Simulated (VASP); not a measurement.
# Hf7InO15 (a cell with a defect) in VASP: a series of runs

The runs below take Hf7InO15 (a cell with a defect) through single point, with PBE, LDA.

Program: VASP 6.6.1. These are calculated values, not measurements. Logs are shortened: lines on timing, memory, paths and dates and some standing lists are left out, and cuts for length are marked.

## Step 1: The cell of the first run

The cell holds a defect, 23 atoms: a = 7.192 Å, b = 7.352 Å, c = 7.330 Å, α = 58.66°, β = 60.82°, γ = 60.52°.

## Step 2: Single point, PBE

Input file INCAR:

```
ALGO     = Normal         # electronic algorithm
EDIFF    = 1E-6           # SCF threshold, eV
ENCUT    = 520            # plane-wave cutoff, eV
GGA      = PE             # functional
GGA_COMPAT= F            
ISIF     = 2              # what is computed and relaxed
ISMEAR   = -1             # smearing method
LASPH    = T              # aspherical terms in the spheres
LCHARG   = F              # write CHGCAR
LREAL    = F              # projectors in reciprocal space
LWAVE    = F              # write WAVECAR
NBANDS   = 104            # bands
NELECT   = 172.0        
NELM     = 120            # most SCF steps
PREC     = Accurate       # precision mode
SIGMA    = 0.01           # smearing width, eV
```

Input file KPOINTS:

```
Automatic mesh
0
Gamma
  1 1 1
  0.25 0.25 0.25
```

Input file POSCAR:

```
Hf7InO15
1.0
    0.0000000000      5.0697034800      5.1017273300
    5.2943205200      0.0000000000      5.1017273300
    5.2943205200      5.0697034800      0.0000000000
Hf In O
7 1 15
Direct
    0.2388675701      0.0031330946      0.0297820925
    0.2604647650      0.4778130587      0.9940205601
    0.7770758761      0.9706946918      0.4938534085
    0.2242781989      0.0214341059      0.5075621767
    0.7227230895      0.5102206869     -0.0039436207
    0.2522827297      0.4922079306      0.4735286942
    0.7526644942      1.0185896378      0.9607104239
    0.7344665409      0.4995045367      0.5346782585
    0.0266566110      0.3413210983      0.0498429114
    0.5531551303      0.8413677415      0.5067830231
    0.3941078565      0.4762596991      0.6640972030
    0.9071173822      0.9756348519      0.1597737399
    0.1128156411      0.3808074872      0.3485966738
    0.6278966528      0.8592814138      0.8821461762
    0.3460860228      0.6498906147      0.1131443257
    0.8457900810      0.1469711108      0.6132025393
    0.1297942065      0.8611593412      0.4066776468
    0.6236645219      0.3591366802      0.9096914960
    0.4045075112      0.0829931681      0.1419994795
    0.9050120009      0.5850495138      0.6502008033
    0.2303798493      0.1507994596      0.7082295729
    0.0696789212      0.7918475789      0.8567755958
    0.5931821840      0.2966942404      0.3403896910
```

Potentials or basis: VASP PAW PBE potentials, release 64 (Hf_pv, In_d, O).

Run with:

```bash
cat potpaw_PBE.64/Hf_pv/POTCAR potpaw_PBE.64/In_d/POTCAR potpaw_PBE.64/O/POTCAR > POTCAR
mpirun -np 1 vasp_std > vasp.out
```

OUTCAR:

```text
EDIFF = 1E-6
   ENCUT = 520
   GGA = PE
   ISIF = 2
   ISMEAR = -1
   LASPH = T
   LREAL = F
   NELECT = 172.0
   NELM = 120
   PREC = Accurate

 ion  position               nearest neighbor table
   1  0.239  0.003  0.030-  21 2.04  15 2.13  19 2.14  12 2.17   9 2.23  17 2.24  14 2.33   3 3.40
                             2 3.44   6 3.46   4 3.52   7 3.53   5 3.60   7 3.71   5 3.75   6 3.78
   2  0.260  0.478  0.994-  22 2.01  13 2.13  11 2.13   9 2.14  18 2.17  15 2.28  19 2.35   8 3.43
                             1 3.44   5 3.46   7 3.50   4 3.50   6 3.54   4 3.72   5 3.75   6 3.79
   3  0.777  0.971  0.494-  23 2.07  17 2.11  12 2.14  10 2.18  16 2.22  20 2.30  14 2.32   1 3.40
                             4 3.47   8 3.47   5 3.48   6 3.51   7 3.53   5 3.74   4 3.76   7 3.82
   4  0.224  0.021  0.508-  10 2.06  17 2.14  13 2.15  21 2.15  19 2.23  16 2.25  22 2.28   7 3.40
                             6 3.44   3 3.47   2 3.50   1 3.52   8 3.56   2 3.72   3 3.76   8 3.78
   5  0.723  0.510  0.996-  18 2.02   9 2.03  14 2.09  20 2.11  23 2.17  15 2.25   8 3.38   2 3.46
                             3 3.48   6 3.48   1 3.60   7 3.65   7 3.72   3 3.74   1 3.75   2 3.75
   6  0.252  0.492  0.474-  11 2.03  20 2.11  15 2.15  23 2.16  21 2.22  13 2.24  17 2.25   4 3.44
                             1 3.46   5 3.48   8 3.50   3 3.51   2 3.54   8 3.74   1 3.78   2 3.79
   7  0.753  0.019  0.961-  12 2.05  16 2.07  18 2.09  22 2.11  19 2.12  14 2.18   8 3.28   4 3.40
                             2 3.50   1 3.53   3 3.53   5 3.65   1 3.71   5 3.72   3 3.82   2 3.84
   8  0.734  0.500  0.535-  16 2.13  10 2.14  11 2.21  20 2.22  18 2.23  13 2.30   7 3.28   5 3.38
                             2 3.43   3 3.47   6 3.50   4 3.56   6 3.74   4 3.78   3 3.90   2 3.94
   9  0.027  0.341  0.050-   5 2.03   2 2.14   1 2.23
  10  0.553  0.841  0.507-   4 2.06   8 2.14   3 2.18
  11  0.394  0.476  0.664-   6 2.03   2 2.13   8 2.21
  12  0.907  0.976  0.160-   7 2.05   3 2.14   1 2.17
  13  0.113  0.381  0.349-   2 2.13   4 2.15   6 2.24   8 2.30
  14  0.628  0.859  0.882-   5 2.09   7 2.18   3 2.32   1 2.33
  15  0.346  0.650  0.113-   1 2.13   6 2.15   5 2.25   2 2.28
  16  0.846  0.147  0.613-   7 2.07   8 2.13   3 2.22   4 2.25
  17  0.130  0.861  0.407-   3 2.11   4 2.14   1 2.24   6 2.25
  18  0.624  0.359  0.910-   5 2.02   7 2.09   2 2.17   8 2.23
  19  0.405  0.083  0.142-   7 2.12   1 2.14   4 2.23   2 2.35
  20  0.905  0.585  0.650-   5 2.11   6 2.11   8 2.22   3 2.30
  21  0.230  0.151  0.708-   1 2.04   4 2.15   6 2.22
  22  0.070  0.792  0.857-   2 2.01   7 2.11   4 2.28
  23  0.593  0.297  0.340-   3 2.07   6 2.16   5 2.17

  LATTYP: Found a face centered orthorhombic cell.
 ALAT       =    10.1394069600
 B/A-ratio  =     1.0063167107
 C/A-ratio  =     1.0443057549

  Lattice vectors:

 A1 = (  -5.2943205200,   0.0000000000,  -5.1017273300)
 A2 = (  -5.2943205200,   5.0697034800,   0.0000000000)
 A3 = (   0.0000000000,   5.0697034800,  -5.1017273300)

Analysis of symmetry for initial positions (statically):
=====================================================================
 Subroutine PRICEL returns:
 Original cell was already a primitive cell.

 Routine SETGRP: Setting up the symmetry group for a
 face centered orthorhombic supercell.

 Subroutine GETGRP returns: Found  1 space group operations
 (whereof  1 operations were pure point group operations)
 out of a pool of  8 trial point group operations.

The static configuration has the point symmetry C_1 .

Analysis of symmetry for dynamics (positions and initial velocities):
=====================================================================
 Subroutine PRICEL returns:
 Original cell was already a primitive cell.

 Routine SETGRP: Setting up the symmetry group for a
 face centered orthorhombic supercell.

 Subroutine GETGRP returns: Found  1 space group operations
 (whereof  1 operations were pure point group operations)
 out of a pool of  8 trial point group operations.

The dynamic configuration has the point symmetry C_1 .

[... 46 lines left out ...]
   TEBEG  =    0.0;   TEEND  =   0.0 temperature during run
   PSTRESS=    0.0 pullay stress
   NELECT =     172.0000    total number of electrons
   NUPDOWN=      -1.0000    fix difference up-down
   EMIN   =  10.00;   EMAX   =-10.00  energy-range for DOS
   EFERMI =   0.00;   METHOD = LEGACY
   ISMEAR =    -1;   SIGMA  =   0.01  broadening in eV -4-tet -1-fermi 0-gaus
   EFERMI_NEDOS =   21; number of points for ismear=-14 and -15
   IALGO  =     38    algorithm
   IMIX   =      4    mixing-type and parameters
     AMIX     =   0.40;   BMIX     =  1.00
     AMIX_MAG =   1.60;   BMIX_MAG =  1.00
  volume/ion in A,a.u.               =      11.91        80.35
  Fermi-wavevector in a.u.,A,eV,Ry     =   1.401967  2.649333 26.742388  1.965510
  Thomas-Fermi vector in A             =   2.524775
   LORBIT       =      0    0 simple, 1 ext, 2 COOP (PROOUT), +10 PAW based schemes
   GGA     = PE    functional components
   LHFCALC =     F    Hartree Fock is set to
   AEXX    =    0.0000 exact exchange contribution
   IVDW    =     0    specifies the selected vdW correction
   LEPSILON=     F    determine dielectric tensor
   LRPA    =     F    only Hartree local field effects (RPA)
 non-spin polarized calculation
  energy-cutoff  :      520.00
  volume of cell :      273.87
 maximum number of plane-waves:      7389
 NGX is ok and might be reduce to    54
   NGX = 27   NGY = 27   NGZ = 27

 number of electron     172.0000009 magnetization

 Free energy of the ion-electron system (eV)
  ---------------------------------------------------
  ext. energy  EPLUGINS =         0.00000000
  ---------------------------------------------------
  free energy    TOTEN  =      -225.97536368 eV

  energy without entropy =     -225.97536368  energy(sigma->0) =     -225.97536368

 E-fermi :   3.6553     XC(G=0): -11.3088

 val. band max:        3.4059446753   @ k =   0.0000  -0.0000  -0.2500
 cond. band min:       6.0580905458   @ k =   0.0000  -0.0000  -0.2500
 fundamental gap:      2.6521458705
 Fermi energy:         3.6553421574

 k-point     1 :       0.2500    0.2500    0.2500
  band No.  band energies     occupation
      1     -26.2030      2.00000
      2     -26.1797      2.00000
      3     -26.1547      2.00000
      4     -26.1128      2.00000
      5     -26.0814      2.00000
      6     -26.0485      2.00000
[... 393 lines left out ...]
     97       9.0739      0.00000
     98       9.2556      0.00000
 [bands above 98 left out]

------------------------ aborting loop because EDIFF is reached ----------------------------------------

  FORCE on cell =-STRESS in cart. coord.  units (eV):
  Direction    XX          YY          ZZ          XY          YZ          ZX
  --------------------------------------------------------------------------------------
  -------------------------------------------------------------------------------------
  Total      -13.1590229    -11.7100356     -7.2739187      2.5637214     -0.3922127      1.8818737
  in kB      -76.9828875    -68.5060253    -42.5538634     14.9982776     -2.2945218     11.0093336
  external PRESSURE =     -62.6809254 kB  Pullay stress =       0.0000000 kB

 VOLUME and BASIS-vectors are now :
 -----------------------------------------------------------------------------
  energy-cutoff  :      520.00
  volume of cell :      273.87
      direct lattice vectors                 reciprocal lattice vectors
     0.000000000  5.069703480  5.101727330    -0.094440825  0.098625097  0.098006022
     5.294320520  0.000000000  5.101727330     0.094440825 -0.098625097  0.098006022
     5.294320520  5.069703480  0.000000000     0.094440825  0.098625097 -0.098006022

 POSITION                                       TOTAL-FORCE (eV/Angst)
 -----------------------------------------------------------------------------------
      0.17426      1.36197      1.23462         0.082835      0.047954      0.047145
      7.79236      6.35987      3.76649        -0.006652      0.061854     -0.049131
      7.75379      6.44323      8.91665        -0.091118     -0.119893     -0.031249
      2.80068      3.71021      1.25356        -0.042140     -0.161042      0.132539
      7.97471      8.71370      6.29014        -0.217732     -0.030797     -0.274632
      5.11292      3.67965      3.79819        -0.107457      0.064933     -0.033891
[... 15 lines left out ...]
      8.72834      4.69685      4.39527        -0.072796      0.053057      0.093023
      3.37293      4.73293      4.53991         0.079076     -0.039043      0.186596
 -----------------------------------------------------------------------------------
    total drift:                                0.000073     -0.000118     -0.000467

  FREE ENERGIE OF THE ION-ELECTRON SYSTEM (eV)
  ---------------------------------------------------
  free  energy   TOTEN  =      -225.9753636825 eV

  energy  without entropy=     -225.9753636825  energy(sigma->0) =     -225.97536368
```

Run time: 5.8 min. Hardware: 1 thread of Intel Xeon 8481C, shared host; peak memory 0.47 GiB.

Results:

| Quantity | Value |
| --- | --- |
| Free energy | -225.9754 eV |
| Largest force | 0.352 eV/Å |

Forces in eV/Å, atoms in the order of the input:
```
Hf   0.083  0.048  0.047
Hf  -0.007  0.062 -0.049
Hf  -0.091 -0.120 -0.031
Hf  -0.042 -0.161  0.133
Hf  -0.218 -0.031 -0.275
Hf  -0.107  0.065 -0.034
Hf  -0.004 -0.105  0.077
In   0.000 -0.023 -0.003
O    0.103 -0.033  0.155
O    0.204 -0.046  0.042
O   -0.011 -0.043 -0.235
O    0.065  0.008  0.005
O   -0.208  0.099 -0.031
O    0.020  0.205  0.046
O    0.060 -0.047  0.070
O   -0.028  0.124 -0.129
O   -0.031 -0.011 -0.079
O    0.103  0.100  0.000
O   -0.009 -0.129 -0.004
O    0.141 -0.057  0.192
O   -0.031  0.081 -0.175
O   -0.073  0.053  0.093
O    0.079 -0.039  0.187
```

Caveat: the cell carries a net charge on a neutralising background, which shifts energy and pressure; the cell is charged against a uniform background, so pressure and absolute levels hang on convention; spin-orbit coupling is left out, which moves the levels of the heavy elements.

(Continued in part 2 of 2.)
